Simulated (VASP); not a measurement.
# YNi2B2C (I4/mmm) in VASP: a series of runs

YNi2B2C is run at these levels: PBEsol; tasks: single point.

All numbers are computed with VASP 6.6.1; they aren't measurements. Logs are shortened: lines on timing, memory, paths and dates and some standing lists are left out, and cuts for length are marked.

### Step 1. The cell of the first run

It takes space group I4/mmm (No. 139, tetragonal). Conventional cell: a = 3.366 Å, b = 3.366 Å, c = 9.840 Å, α = 90.00°, β = 90.00°, γ = 90.00°. Y (site symmetry 4/mmm) has 4 C at 2.38 Å and 8 B at 2.79 Å and 8 Ni at 2.98 Å within 3.1 Å. Ni (site symmetry -4m2) has 4 B at 1.96 Å and 4 Ni at 2.38 Å within 2.6 Å. Within 2.0 Å of B (site symmetry 4mm) lie 1 C at 1.45 Å and 4 Ni at 1.96 Å. C (site symmetry 4/mmm) has 2 B at 1.45 Å within 1.9 Å.

### Step 2. Single point, PBEsol (9.29 Å³/atom)

The input, INCAR:

```
  PREC = Accurate
  ENCUT = 600
  EDIFF = 1E-6
  ISMEAR = 0
  SIGMA = 0.1
  LREAL = False
  LASPH = True
  NELM = 120
  ALGO = Normal
  ISIF = 2
  LWAVE = False
  LCHARG = True
  GGA = PS
  LELF = True
  LVHAR = True
  NBANDS = 30
  GGA_COMPAT = False
```

The input, KPOINTS:

```
regular mesh
0
Gamma
  14 14 14
```

The input, POSCAR:

```
YNi2B2C
1.0
   -1.6827565518      1.6827565518      4.9201900659
    1.6827565518     -1.6827565518      4.9201900659
    1.6827565518      1.6827565518     -4.9201900659
Y Ni B C
1 2 2 1
Direct
    0.5000000000      0.5000000000      0.0000000000
    0.7500000000      0.2500000000      0.5000000000
    0.2500000000      0.7500000000      0.5000000000
    0.1471950093      0.1471950093      0.0000000000
    0.8528049907      0.8528049907      0.0000000000
    0.0000000000      0.0000000000      0.0000000000
```

Potentials or basis: VASP PAW PBE potentials, release 64 (Y_sv, Ni, B, C).

The run is started by

```sh
$ cat potpaw_PBE.64/Y_sv/POTCAR potpaw_PBE.64/Ni/POTCAR potpaw_PBE.64/B/POTCAR potpaw_PBE.64/C/POTCAR > POTCAR
$ mpirun -np 1 vasp_std > vasp.out
```

OUTCAR:

```text
PREC = Accurate
   ENCUT = 600
   EDIFF = 1E-6
   ISMEAR = 0
   LREAL = False
   LASPH = True
   NELM = 120
   ISIF = 2
   GGA = PS

 ion  position               nearest neighbor table
   1  0.500  0.500  0.000-   6 2.38   6 2.38   6 2.38   6 2.38   4 2.79   4 2.79   5 2.79   4 2.79
                             5 2.79   4 2.79   5 2.79   5 2.79   3 2.98   2 2.98   3 2.98   3 2.98
   2  0.750  0.250  0.500-   5 1.96   4 1.96   5 1.96   4 1.96   3 2.38   3 2.38   3 2.38   3 2.38
                             1 2.98   1 2.98   1 2.98   1 2.98
   3  0.250  0.750  0.500-   5 1.96   4 1.96   5 1.96   4 1.96   2 2.38   2 2.38   2 2.38   2 2.38
                             1 2.98   1 2.98   1 2.98   1 2.98
   4  0.147  0.147  0.000-   6 1.45   3 1.96   2 1.96   2 1.96   3 1.96   1 2.79   1 2.79   1 2.79
                             1 2.79
   5  0.853  0.853  0.000-   6 1.45   3 1.96   2 1.96   2 1.96   3 1.96   1 2.79   1 2.79   1 2.79
                             1 2.79
   6  0.000  0.000  0.000-   4 1.45   5 1.45   1 2.38   1 2.38   1 2.38   1 2.38

  LATTYP: Found a body centered tetragonal cell.
 ALAT       =     3.3655131036
 C/A-ratio  =     2.9238870356

  Lattice vectors:

 A1 = (  -1.6827565518,   1.6827565518,   4.9201900659)
 A2 = (   1.6827565518,  -1.6827565518,   4.9201900659)
 A3 = (   1.6827565518,   1.6827565518,  -4.9201900659)

Analysis of symmetry for initial positions (statically):
=====================================================================
 Subroutine PRICEL returns:
 Original cell was already a primitive cell.

 Routine SETGRP: Setting up the symmetry group for a
 body centered tetragonal supercell.

 Subroutine GETGRP returns: Found 16 space group operations
 (whereof 16 operations were pure point group operations)
 out of a pool of 16 trial point group operations.

The static configuration has the point symmetry D_4h.

Analysis of symmetry for dynamics (positions and initial velocities):
=====================================================================
 Subroutine PRICEL returns:
 Original cell was already a primitive cell.

 Routine SETGRP: Setting up the symmetry group for a
 body centered tetragonal supercell.

 Subroutine GETGRP returns: Found 16 space group operations
 (whereof 16 operations were pure point group operations)
 out of a pool of 16 trial point group operations.

The dynamic configuration has the point symmetry D_4h.

 Subroutine INISYM returns: Found 16 space group operations
 (whereof 16 operations are pure point group operations),
 and found     1 'primitive' translations
[... 107 lines left out ...]
   IBRION =     -1    ionic relax: 0-MD 1-quasi-New 2-CG
   NFREE  =      0    steps in history (QN), initial steepest desc. (CG)
   ISIF   =      2    stress and relaxation
   ISYM   =      2    0-nonsym 1-usesym 2-fastsym
   POTIM  = 0.5000    time-step for ionic-motion
   TEBEG  =    0.0;   TEEND  =   0.0 temperature during run
   PSTRESS=    0.0 pullay stress
   NELECT =      41.0000    total number of electrons
   NUPDOWN=      -1.0000    fix difference up-down
   EMIN   =  10.00;   EMAX   =-10.00  energy-range for DOS
   EFERMI =   0.00;   METHOD = LEGACY
   ISMEAR =     0;   SIGMA  =   0.10  broadening in eV -4-tet -1-fermi 0-gaus
   EFERMI_NEDOS =   21; number of points for ismear=-14 and -15
   IALGO  =     38    algorithm
   IMIX   =      4    mixing-type and parameters
     AMIX     =   0.40;   BMIX     =  1.00
     AMIX_MAG =   1.60;   BMIX_MAG =  1.00
  volume/ion in A,a.u.               =       9.29        62.68
  Fermi-wavevector in a.u.,A,eV,Ry     =   1.477887  2.792802 29.717174  2.184151
  Thomas-Fermi vector in A             =   2.592236
   LORBIT       =      0    0 simple, 1 ext, 2 COOP (PROOUT), +10 PAW based schemes
   GGA     = PS    functional components
   LHFCALC =     F    Hartree Fock is set to
   AEXX    =    0.0000 exact exchange contribution
   IVDW    =     0    specifies the selected vdW correction
   LEPSILON=     F    determine dielectric tensor
   LRPA    =     F    only Hartree local field effects (RPA)
 non-spin polarized calculation
 Gauss-broadening in eV      SIGMA  =   0.10
  energy-cutoff  :      600.00
  volume of cell :       55.73
 maximum number of plane-waves:      1876
 NGX is ok and might be reduce to    48
   NGX = 21   NGY = 21   NGZ = 21

 number of electron      41.0000003 magnetization

 Free energy of the ion-electron system (eV)
  ---------------------------------------------------
  ext. energy  EPLUGINS =         0.00000000
  ---------------------------------------------------
  free energy    TOTEN  =       -45.45770924 eV

  energy without entropy =      -45.44377682  energy(sigma->0) =      -45.45074303

 E-fermi :   8.8141     XC(G=0): -13.0163

 val. band max:        8.8126371619   @ k =  -0.3571   0.1429   0.0714
 cond. band min:       8.8149863035   @ k =  -0.2143  -0.2143   0.0714
 fundamental gap:      0.0023491416
 Fermi energy:         8.8140879471

 k-point     1 :       0.0000    0.0000    0.0000
  band No.  band energies     occupation
      1     -32.7535      2.00000
      2     -13.0282      2.00000
      3     -12.7581      2.00000
      4     -12.7581      2.00000
      5      -5.5051      2.00000
      6      -0.9891      2.00000
[... 781 lines left out ...]
     29      16.1431      0.00000
     30      17.6226      0.00000

 [... further k-points ...]

------------------------ aborting loop because EDIFF is reached ----------------------------------------

  FORCE on cell =-STRESS in cart. coord.  units (eV):
  Direction    XX          YY          ZZ          XY          YZ          ZX
  --------------------------------------------------------------------------------------
  -------------------------------------------------------------------------------------
  Total       11.6781970     11.6781970     11.5638783      0.0000000      0.0000000      0.0000000
  in kB      335.7391046    335.7391046    332.4525294      0.0000000      0.0000000      0.0000000
  external PRESSURE =     334.6435796 kB  Pullay stress =       0.0000000 kB

 VOLUME and BASIS-vectors are now :
 -----------------------------------------------------------------------------
  energy-cutoff  :      600.00
  volume of cell :       55.73
      direct lattice vectors                 reciprocal lattice vectors
    -1.682756552  1.682756552  4.920190066     0.000000000  0.297131513  0.101622090
     1.682756552 -1.682756552  4.920190066     0.297131513  0.000000000  0.101622090
     1.682756552  1.682756552 -4.920190066     0.297131513  0.297131513  0.000000000

 POSITION                                       TOTAL-FORCE (eV/Angst)
 -----------------------------------------------------------------------------------
      0.00000      0.00000      4.92019        -0.000000     -0.000000      0.000000
     -0.00000      1.68276      2.46010        -0.000000     -0.000000      0.000000
      1.68276     -0.00000      2.46010        -0.000000     -0.000000      0.000000
      0.00000      0.00000      1.44845         0.000000      0.000000      0.022857
      0.00000      0.00000      8.39193         0.000000      0.000000     -0.022857
      0.00000      0.00000      0.00000        -0.000000     -0.000000      0.000000
 -----------------------------------------------------------------------------------
    total drift:                                0.000000     -0.000000      0.000000

  FREE ENERGIE OF THE ION-ELECTRON SYSTEM (eV)
  ---------------------------------------------------
  free  energy   TOTEN  =       -45.4577092412 eV

  energy  without entropy=      -45.4437768244  energy(sigma->0) =      -45.45074303
```

OSZICAR:

```text
N       E                     dE             d eps       ncg     rms          rms(c)
DAV:   1     0.306331507924E+03    0.30633E+03   -0.20804E+04 14656   0.181E+03
DAV:   2    -0.255024258325E+02   -0.33183E+03   -0.31430E+03 14850   0.404E+02
DAV:   3    -0.569254399397E+02   -0.31423E+02   -0.30237E+02 18736   0.124E+02
DAV:   4    -0.587381857651E+02   -0.18127E+01   -0.17967E+01 21482   0.255E+01
DAV:   5    -0.587918771296E+02   -0.53691E-01   -0.53643E-01 19618   0.391E+00    0.549E+01
DAV:   6    -0.730971527479E+02   -0.14305E+02   -0.22726E+02 19062   0.213E+02    0.566E+01
DAV:   7    -0.454740060237E+02    0.27623E+02   -0.76638E+01 18796   0.138E+02    0.238E+01
DAV:   8    -0.462283083137E+02   -0.75430E+00   -0.19183E+01 22856   0.494E+01    0.230E+01
DAV:   9    -0.456595208951E+02    0.56879E+00   -0.75553E+00 19720   0.357E+01    0.746E+00
DAV:  10    -0.455093012042E+02    0.15022E+00   -0.42993E-01 22356   0.785E+00    0.359E+00
DAV:  11    -0.454633303203E+02    0.45971E-01   -0.88021E-02 23476   0.386E+00    0.146E+00
DAV:  12    -0.454584106860E+02    0.49196E-02   -0.19730E-02 23282   0.131E+00    0.395E-01
DAV:  13    -0.454579105296E+02    0.50016E-03   -0.16099E-03 22066   0.365E-01    0.252E-01
DAV:  14    -0.454577141326E+02    0.19640E-03   -0.44212E-04 20486   0.283E-01    0.776E-02
DAV:  15    -0.454577147865E+02   -0.65389E-06   -0.51629E-05 16800   0.494E-02    0.413E-02
DAV:  16    -0.454577097443E+02    0.50422E-05   -0.79678E-06 18386   0.385E-02    0.130E-02
DAV:  17    -0.454577092412E+02    0.50303E-06   -0.76743E-07  8952   0.686E-03
   1 F= -.45457709E+02 E0= -.45450743E+02  d E =-.139324E-01
```

stdout:

```text
POSCAR found type information on POSCAR Y NiB C
 POSCAR found :  4 types and       6 ions
 scaLAPACK will be used
 -----------------------------------------------------------------------------
|                                                                             |
|                                                                             |
|     You enforced a specific xc type in the INCAR file but a different       |
|     I HOPE YOU KNOW WHAT YOU ARE DOING!                                     |
|                                                                             |
 -----------------------------------------------------------------------------

 LDA part: xc-table for (Slater+PW92), standard interpolation
 POSCAR, INCAR and KPOINTS ok, starting setup
 FFT: planning ... GRIDC
 FFT: planning ... GRID_SOFT
 FFT: planning ... GRID
 WAVECAR not read
 entering main loop
```

Wall time 10 min (1 thread of Intel Xeon 6975P-C (Granite Rapids), shared host); peak memory 0.77 GiB.

Results:

```yaml
Free_energy: -45.4577 eV
Pressure: 33.5 GPa
Largest_force: 0.023 eV/Å
Band_gap_on_the_k_mesh: zero (an odd number of electrons rules out a gap without spin polarisation)
```

Forces in eV/Å, atoms in the order of the input:
```
Y    0.000  0.000  0.000
Ni   0.000  0.000  0.000
Ni   0.000  0.000  0.000
B    0.000  0.000  0.023
B    0.000  0.000 -0.023
C    0.000  0.000  0.000
```

Caveat: the cell stands under pressure; the PAW data sets were made with another functional, which shifts forces and pressure a little; an odd number of electrons without spin polarisation forces a metal; a magnetic or distorted state may lie lower. Spin polarisation is off, so any magnetic state and its effect on volume and gap are missing.

### Step 3. Single point, PBEsol (9.60 Å³/atom)

This run uses another cell than the first one, of 9.60 Å³/atom.

The input, INCAR:

```
SYSTEM = YNi2B2C
PREC = Accurate
ENCUT = 600
EDIFF = 1E-6
ISMEAR = 0
SIGMA = 0.1
LREAL = .FALSE.
LASPH = .TRUE.
NELM = 120
ALGO = Normal
ISIF = 2
LWAVE = .FALSE.
LCHARG = .FALSE.
GGA = PS
NBANDS = 30
GGA_COMPAT = .FALSE.
```

The input, KPOINTS:

```
regular mesh
0
G
  14 14 14
  0 0 0
```

The input, POSCAR:

```
YNi2B2C
1.0
   -1.6999376003      1.6999376003      4.9855975736
    1.6999376003     -1.6999376003      4.9855975736
    1.6999376003      1.6999376003     -4.9855975736
Y Ni B C
1 2 2 1
Direct
    0.5000000000      0.5000000000      0.0000000000
    0.7500000000      0.2500000000      0.5000000000
    0.2500000000      0.7500000000      0.5000000000
    0.1465075544      0.1465075544      0.0000000000
    0.8534924456      0.8534924456      0.0000000000
    0.0000000000      0.0000000000      0.0000000000
```

Potentials or basis: VASP PAW PBE potentials, release 64 (Y_sv, Ni, B, C).

The run is started by

```sh
$ cat potpaw_PBE.64/Y_sv/POTCAR potpaw_PBE.64/Ni/POTCAR potpaw_PBE.64/B/POTCAR potpaw_PBE.64/C/POTCAR > POTCAR
$ mpirun -np 1 vasp_std > vasp.out
```

Wall time 11 min (1 thread of Intel Xeon 6975P-C (Granite Rapids), shared host); peak memory 0.79 GiB.

It converged, with:

* Free energy: -45.7903 eV
* Pressure: 22.9 GPa
* Largest force: 0.024 eV/Å
* Band gap on the k mesh: zero (an odd number of electrons rules out a gap without spin polarisation)

Forces in eV/Å, atoms in the order of the input:
```
Y    0.000  0.000  0.000
Ni   0.000  0.000  0.000
Ni   0.000  0.000  0.000
B    0.000  0.000  0.024
B    0.000  0.000 -0.024
C    0.000  0.000  0.000
```

Stress tensor (GPa, compression positive):
```
22.97  0.00  0.00
 0.00 22.97  0.00
 0.00  0.00 22.62
```

Levels at points of the mesh, in eV from the Fermi level:
```csv
k point,band 18,band 19,band 20,band 21,band 22,band 23
"(0.00, 0.00, 0.00)",-1.17,-0.99,-0.99,-0.77,-0.65,0.69
"(0.50, 0.00, 0.00)",-2.47,-2.42,-1.89,1.04,1.64,2.90
"(0.50, 0.50, 0.00)",-2.01,-1.77,-1.76,-1.02,-0.05,1.92
"(0.50, 0.50, 0.50)",-1.48,-1.42,-0.65,0.28,2.33,2.33
```

Caveat: the cell stands under pressure; the PAW data sets were made with another functional, which shifts forces and pressure a little; an odd number of electrons without spin polarisation forces a metal; a magnetic or distorted state may lie lower.

### Step 4. Single point, PBEsol (9.92 Å³/atom)

This run uses another cell than the first one, of 9.92 Å³/atom.

The input, INCAR:

```
SYSTEM = YNi2B2C
ALGO = Normal ; EDIFF = 1E-6
ENCUT = 600 ; GGA = PS
GGA_COMPAT = .False. ; ISIF = 2
ISMEAR = 0 ; LASPH = .True.
LCHARG = .False. ; LREAL = .False.
LWAVE = .False. ; NBANDS = 30
NELM = 120 ; PREC = Accurate
SIGMA = 0.1
```

The input, KPOINTS:

```
k-points
0
Gamma
  14 14 14
  0 0 0
```

The input, POSCAR:

```
YNi2B2C
1.0
   -1.7168393322      1.7168393322      5.0490576907
    1.7168393322     -1.7168393322      5.0490576907
    1.7168393322      1.7168393322     -5.0490576907
Y Ni B C
1 2 2 1
Direct
    0.5000000000      0.5000000000      0.0000000000
    0.7500000000      0.2500000000      0.5000000000
    0.2500000000      0.7500000000      0.5000000000
    0.1458030880      0.1458030880      0.0000000000
    0.8541969120      0.8541969120      0.0000000000
    0.0000000000      0.0000000000      0.0000000000
```

The run is started by

```sh
$ cat potpaw_PBE.64/Y_sv/POTCAR potpaw_PBE.64/Ni/POTCAR potpaw_PBE.64/B/POTCAR potpaw_PBE.64/C/POTCAR > POTCAR
$ mpirun -np 1 vasp_std > vasp.out
```

It took 9.5 min on 1 thread of Intel Xeon 6975P-C (Granite Rapids), shared host; peak memory 0.81 GiB.

Results (log left out):

| Item | Value |
| --- | --- |
| Free energy | -46.0087 eV |
| Pressure | 14.0 GPa |
| Largest force | 0.025 eV/Å |
| Band gap on the k mesh | zero (an odd number of electrons rules out a gap without spin polarisation) |

Forces on the atoms (eV/Å):
```
Y    0.000  0.000  0.000
Ni   0.000  0.000  0.000
Ni   0.000  0.000  0.000
B    0.000  0.000  0.025
B    0.000  0.000 -0.025
C    0.000  0.000  0.000
```

Stress tensor (GPa, compression positive):
```
14.13  0.00  0.00
 0.00 14.13  0.00
 0.00  0.00 13.77
```

Levels at points of the mesh, in eV from the Fermi level:
```
           k point  band 16  band 17  band 18  band 19  band 20  band 21  band 22  band 23  band 24  band 25
(0.00, 0.00, 0.00)    -1.35    -1.17    -1.17    -0.91    -0.91    -0.69    -0.62     0.58     4.19     4.22
(0.50, 0.00, 0.00)    -2.71    -2.42    -2.36    -2.33    -1.84     0.97     1.59     2.84     3.57     4.40
(0.50, 0.50, 0.00)    -2.83    -2.22    -1.92    -1.69    -1.69    -1.02    -0.04     1.86     3.63     4.41
(0.50, 0.50, 0.50)    -2.02    -1.44    -1.44    -1.35    -0.62     0.29     2.32     2.32     2.77     2.77
```

Caveat: the cell stands under pressure; the PAW data sets were made with another functional, which shifts forces and pressure a little; an odd number of electrons without spin polarisation forces a metal; a magnetic or distorted state may lie lower. Spin polarisation is off, so any magnetic state and its effect on volume and gap are missing.

### Step 5. The runs side by side

| cell | gap on the mesh (eV) | pressure (GPa) | largest force (eV/Å) |
| --- | --- | --- | --- |
| a = 5.465 Å, angles 144.1, 144.1, 51.6°, 6 atoms, atomic positions A | none | 33.5 | 0.02 |
| a = 5.535 Å, angles 144.2, 144.2, 51.5°, 6 atoms, atomic positions B | none | 22.9 | 0.02 |
| a = 5.603 Å, angles 144.3, 144.3, 51.4°, 6 atoms, atomic positions C | none | 14.0 | 0.02 |

Alike in all rows: task single point; level PBEsol; potentials or basis VASP PAW PBE potentials, release 64 (Y_sv, Ni, B, C); no spin polarisation; k mesh 14 × 14 × 14; cutoff (eV) 600; smearing gaussian 0.1 eV.

Caveats: the cell stands under pressure; the PAW data sets were made with another functional, which shifts forces and pressure a little; an odd number of electrons without spin polarisation forces a metal; a magnetic or distorted state may lie lower.

Absolute energies hang on the potentials; compare differences alone.
